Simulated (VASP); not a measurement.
# K (P6_3/mmc) in VASP: single point with LDA

Aim: the single point of K with LDA.

Everything below comes from runs of VASP 6.6.1. Logs are shortened: lines on timing, memory, paths and dates and some standing lists are left out, and cuts for length are marked.

### Step 1. Starting point

It takes space group P6_3/mmc (No. 194, hexagonal). Conventional cell: a = 4.762 Å, b = 4.762 Å, c = 7.830 Å, α = 90.00°, β = 90.00°, γ = 120.00°.

This isn't the form of K at room conditions, which is bcc.

### Step 2. Single point, LDA

Input file INCAR:

```
SYSTEM = K
  ALGO = Normal
  EDIFF = 1E-6
  ENCUT = 520
  ISIF = 2
  ISMEAR = 0
  LASPH = .True.
  LCHARG = .False.
  LREAL = .False.
  LWAVE = .False.
  NBANDS = 16
  NELM = 100
  PREC = Accurate
  SIGMA = 0.1
```

Input file KPOINTS:

```
k-points
0
Gamma
  6 6 4
  0 0 0
```

Input file POSCAR:

```
K
1.0
    4.7623960200      0.0000000000      0.0000000000
   -2.3811980100      4.1243559400      0.0000000000
    0.0000000000      0.0000000000      7.8299713200
K
2
Direct
    0.3333333300      0.6666666700      0.2500000000
    0.6666666700      0.3333333300      0.7500000000
```

Potentials or basis: VASP PAW LDA potentials, release 64 (K_sv).

Launch:

```sh
$ cat potpaw_LDA.64/K_sv/POTCAR > POTCAR
$ mpirun -np 1 vasp_std > vasp.out
```

OUTCAR:

```text
SYSTEM = K
   EDIFF = 1E-6
   ENCUT = 520
   ISIF = 2
   ISMEAR = 0
   LASPH = .True.
   LREAL = .False.
   NELM = 100
   PREC = Accurate

 ion  position               nearest neighbor table
   1  0.333  0.667  0.250-
   2  0.667  0.333  0.750-

  LATTYP: Found a hexagonal cell.
 ALAT       =     4.7623960200
 C/A-ratio  =     1.6441243624

  Lattice vectors:

 A1 = (   4.7623960200,   0.0000000000,   0.0000000000)
 A2 = (  -2.3811980100,   4.1243559400,   0.0000000000)
 A3 = (   0.0000000000,   0.0000000000,   7.8299713200)

Analysis of symmetry for initial positions (statically):
=====================================================================
 Subroutine PRICEL returns:
 Original cell was already a primitive cell.

 Routine SETGRP: Setting up the symmetry group for a
 hexagonal supercell.

 Subroutine GETGRP returns: Found 24 space group operations
 (whereof 12 operations were pure point group operations)
 out of a pool of 24 trial point group operations.

The static configuration has the point symmetry D_3d.
 The point group associated with its full space group is D_6h.

Analysis of symmetry for dynamics (positions and initial velocities):
=====================================================================
 Subroutine PRICEL returns:
 Original cell was already a primitive cell.

 Routine SETGRP: Setting up the symmetry group for a
 hexagonal supercell.

 Subroutine GETGRP returns: Found 24 space group operations
 (whereof 12 operations were pure point group operations)
 out of a pool of 24 trial point group operations.

The dynamic configuration has the point symmetry D_3d.
 The point group associated with its full space group is D_6h.

 Subroutine INISYM returns: Found 24 space group operations
 (whereof 12 operations are pure point group operations),
 and found     1 'primitive' translations

----------------------------------------------------------------------------------------

                                     Primitive cell

  volume of cell :     153.7949

  direct lattice vectors                    reciprocal lattice vectors
     4.762396020  0.000000000  0.000000000     0.209978338  0.121231050  0.000000000
    -2.381198010  4.124355940  0.000000000     0.000000000  0.242462099  0.000000000
     0.000000000  0.000000000  7.829971320     0.000000000  0.000000000  0.127714389

  length of vectors
     4.762396020  4.762396023  7.829971320     0.242462100  0.242462099  0.127714389

  position of ions in fractional coordinates (direct lattice)
     0.333333330  0.666666670  0.250000000
     0.666666670  0.333333330  0.750000000

  ion indices of the primitive-cell ions
   primitive index   ion index
                 1           1
                 2           2

----------------------------------------------------------------------------------------

 KPOINTS: k-points

Automatic generation of k-mesh.
 Grid dimensions read from file:
 generate k-points for:    6    6    4

 Generating k-lattice:

  Cartesian coordinates                     Fractional coordinates (reciprocal lattice)
     0.034996390  0.020205175  0.000000000     0.166666667  0.000000000  0.000000000
     0.000000000  0.040410350  0.000000000     0.000000000  0.166666667  0.000000000
     0.000000000  0.000000000  0.031928597     0.000000000  0.000000000  0.250000000

  Length of vectors
     0.040410350  0.040410350  0.031928597

  Shift w.r.t. Gamma in fractional coordinates (k-lattice)
     0.000000000  0.000000000  0.000000000

 Subroutine IBZKPT returns following result:
 ===========================================

 Found     21 irreducible k-points:

 Following reciprocal coordinates:
            Coordinates               Weight
  0.000000  0.000000  0.000000      1.000000
  0.166667 -0.000000  0.000000      6.000000
  0.333333 -0.000000  0.000000      6.000000
  0.500000 -0.000000  0.000000      3.000000
  0.166667  0.166667  0.000000      6.000000
  0.333333  0.166667  0.000000     12.000000
[... 13 lines left out ...]
  0.333333  0.166667  0.500000     12.000000
  0.333333  0.333333  0.500000      2.000000
   k-points           NKPTS =     21   k-points in BZ     NKDIM =     21   number of bands    NBANDS=     16
   number of dos      NEDOS =    301   number of ions     NIONS =      2
   total plane-waves  NPLWV =  77760
   dimension x,y,z NGX =    36 NGY =   36 NGZ =   60
   dimension x,y,z NGXF=    72 NGYF=   72 NGZF=  120
   ions per type =               2
   NGX,Y,Z   is equivalent  to a cutoff of  12.57, 12.57, 12.74 a.u.
   NGXF,Y,Z  is equivalent  to a cutoff of  25.13, 25.13, 25.48 a.u.
 SYSTEM =  K
   PREC   = accura    normal or accurate (medium, high low for compatibility)
   ISTART =      0    job   : 0-new  1-cont  2-samecut
   ICHARG =      2    charge: 1-file 2-atom 10-const
   ISPIN  =      1    spin polarized calculation?
   LNONCOLLINEAR =      F non collinear calculations
   LSORBIT =      F    spin-orbit coupling
   LASPH  =      T    aspherical Exc in radial PAW
   ENCUT  =  520.0 eV  38.22 Ry    6.18 a.u.   8.85  8.85 14.56*2*pi/ulx,y,z
   NELM   =    100;   NELMIN=  2; NELMDL= -5     # of ELM steps
   EDIFF  = 0.1E-05   stopping-criterion for ELM
   LREAL  =      F    real-space projection
   EDIFFG = 0.1E-04   stopping-criterion for IOM
   NSW    =      0    number of steps for IOM
   IBRION =     -1    ionic relax: 0-MD 1-quasi-New 2-CG
   NFREE  =      0    steps in history (QN), initial steepest desc. (CG)
   ISIF   =      2    stress and relaxation
   ISYM   =      2    0-nonsym 1-usesym 2-fastsym
   POTIM  = 0.5000    time-step for ionic-motion
   TEBEG  =    0.0;   TEEND  =   0.0 temperature during run
   PSTRESS=    0.0 pullay stress
   NELECT =      18.0000    total number of electrons
   NUPDOWN=      -1.0000    fix difference up-down
   EMIN   =  10.00;   EMAX   =-10.00  energy-range for DOS
   EFERMI =   0.00;   METHOD = LEGACY
   ISMEAR =     0;   SIGMA  =   0.10  broadening in eV -4-tet -1-fermi 0-gaus
   EFERMI_NEDOS =   21; number of points for ismear=-14 and -15
   IALGO  =     38    algorithm
   IMIX   =      4    mixing-type and parameters
     AMIX     =   0.40;   BMIX     =  1.00
     AMIX_MAG =   1.60;   BMIX_MAG =  1.00
  volume/ion in A,a.u.               =      76.90       518.93
  Fermi-wavevector in a.u.,A,eV,Ry     =   0.800790  1.513273  8.724925  0.641264
  Thomas-Fermi vector in A             =   1.908153
   LORBIT       =      0    0 simple, 1 ext, 2 COOP (PROOUT), +10 PAW based schemes
   GGA     = CA    functional components
   LHFCALC =     F    Hartree Fock is set to
   AEXX    =    0.0000 exact exchange contribution
   IVDW    =     0    specifies the selected vdW correction
   LEPSILON=     F    determine dielectric tensor
   LRPA    =     F    only Hartree local field effects (RPA)
 non-spin polarized calculation
 Gauss-broadening in eV      SIGMA  =   0.10
  energy-cutoff  :      520.00
  volume of cell :      153.79
 maximum number of plane-waves:      4170
 NGX is ok and might be reduce to    36
   NGX = 17   NGY = 17   NGZ = 29

 number of electron      18.0000001 magnetization

 Free energy of the ion-electron system (eV)
  ---------------------------------------------------
  ext. energy  EPLUGINS =         0.00000000
  ---------------------------------------------------
  free energy    TOTEN  =        -2.28343466 eV

  energy without entropy =       -2.27927084  energy(sigma->0) =       -2.28135275

 E-fermi :  -0.4157     XC(G=0):  -5.7549

 val. band max:       -0.5230186382   @ k =   0.3333   0.1667   0.2500
 cond. band min:      -0.2984148424   @ k =   0.5000  -0.0000   0.0000
 fundamental gap:      0.2246037958
 Fermi energy:        -0.4157157893

 k-point     1 :       0.0000    0.0000    0.0000
  band No.  band energies     occupation
      1     -32.2437      2.00000
      2     -32.2406      2.00000
      3     -15.9853      2.00000
      4     -15.9350      2.00000
      5     -15.9350      2.00000
      6     -15.9274      2.00000
[... 8 lines left out ...]
     15       3.9112      0.00000
     16       3.9112      0.00000

 k-point     2 :       0.1667   -0.0000    0.0000
  band No.  band energies     occupation
      1     -32.2429      2.00000
      2     -32.2402      2.00000
      3     -15.9803      2.00000
      4     -15.9464      2.00000
      5     -15.9387      2.00000
      6     -15.9386      2.00000
[... 8 lines left out ...]
     15       3.7325      0.00000
     16       3.9388      0.00000

 k-point     3 :       0.3333   -0.0000    0.0000
  band No.  band energies     occupation
      1     -32.2413      2.00000
      2     -32.2396      2.00000
      3     -15.9695      2.00000
      4     -15.9684      2.00000
      5     -15.9614      2.00000
      6     -15.9454      2.00000
[... 8 lines left out ...]
     15       3.6361      0.00000
     16       4.0765      0.00000

 k-point     4 :       0.5000   -0.0000    0.0000
  band No.  band energies     occupation
      1     -32.2404      2.00000
      2     -32.2394      2.00000
      3     -15.9812      2.00000
      4     -15.9725      2.00000
      5     -15.9597      2.00000
      6     -15.9487      2.00000
[... 8 lines left out ...]
     15       3.4784      0.00000
     16       4.3319      0.00000
[... 267 lines left out ...]
 k-point    19 :       0.1667    0.1667    0.5000
  band No.  band energies     occupation
      1     -32.2407      2.00000
      2     -32.2407      2.00000
      3     -15.9674      2.00000
      4     -15.9674      2.00000
      5     -15.9447      2.00000
      6     -15.9447      2.00000
[... 8 lines left out ...]
     15       3.5494      0.00000
     16       3.5494      0.00000

 k-point    20 :       0.3333    0.1667    0.5000
  band No.  band energies     occupation
      1     -32.2399      2.00000
      2     -32.2399      2.00000
      3     -15.9785      2.00000
      4     -15.9785      2.00000
      5     -15.9514      2.00000
      6     -15.9514      2.00000
[... 8 lines left out ...]
     15       3.6051      0.00000
     16       3.6051      0.00000

 k-point    21 :       0.3333    0.3333    0.5000
  band No.  band energies     occupation
      1     -32.2396      2.00000
      2     -32.2396      2.00000
      3     -15.9740      2.00000
      4     -15.9740      2.00000
      5     -15.9630      2.00000
      6     -15.9630      2.00000
[... 8 lines left out ...]
     15       3.8537      0.00000
     16       3.8537      0.00000

------------------------ aborting loop because EDIFF is reached ----------------------------------------

  FORCE on cell =-STRESS in cart. coord.  units (eV):
  Direction    XX          YY          ZZ          XY          YZ          ZX
  --------------------------------------------------------------------------------------
  -------------------------------------------------------------------------------------
  Total       -0.4671281     -0.4671281     -0.7319132      0.0000000      0.0000000      0.0000000
  in kB       -4.8663661     -4.8663661     -7.6247981      0.0000000      0.0000000      0.0000000
  external PRESSURE =      -5.7858434 kB  Pullay stress =       0.0000000 kB

 VOLUME and BASIS-vectors are now :
 -----------------------------------------------------------------------------
  energy-cutoff  :      520.00
  volume of cell :      153.79
      direct lattice vectors                 reciprocal lattice vectors
     4.762396020  0.000000000  0.000000000     0.209978338  0.121231050  0.000000000
    -2.381198010  4.124355940  0.000000000     0.000000000  0.242462099  0.000000000
     0.000000000  0.000000000  7.829971320     0.000000000  0.000000000  0.127714389

 POSITION                                       TOTAL-FORCE (eV/Angst)
 -----------------------------------------------------------------------------------
     -0.00000      2.74957      1.95749        -0.000000      0.000000      0.000000
      2.38120      1.37479      5.87248         0.000000     -0.000000      0.000000
 -----------------------------------------------------------------------------------
    total drift:                               -0.000006      0.000003     -0.000000

  FREE ENERGIE OF THE ION-ELECTRON SYSTEM (eV)
  ---------------------------------------------------
  free  energy   TOTEN  =        -2.2834346649 eV

  energy  without entropy=       -2.2792708418  energy(sigma->0) =       -2.28135275
```

It took 30 s on 1 thread of Intel Xeon Platinum 8375C at 2.90GHz (Ice Lake), shared host; peak memory 0.21 GiB.

Results:

- Free energy: -2.2834 eV
- Pressure: -0.6 GPa
- Band gap on the k mesh: none (metal or under the smearing width)

Stress tensor (GPa, compression positive):
```
-0.49  0.00  0.00
 0.00 -0.49  0.00
 0.00  0.00 -0.76
```

Levels at points of the mesh, in eV from the Fermi level:
```csv
k point,band 5,band 6,band 7,band 8,band 9,band 10,band 11,band 12,band 13,band 14
"(0.00, 0.00, 0.00)",-15.52,-15.51,-15.51,-15.51,-2.09,0.27,0.58,3.97,3.97,4.00
"(0.50, 0.00, 0.00)",-15.54,-15.53,-15.53,-15.52,0.12,0.31,1.68,1.95,2.26,2.65
"(0.00, 0.00, 0.50)",-15.52,-15.52,-15.52,-15.52,-1.40,-1.40,2.67,2.67,4.00,4.00
"(0.50, 0.00, 0.50)",-15.53,-15.53,-15.53,-15.53,0.62,0.62,0.89,0.89,3.02,3.02
```
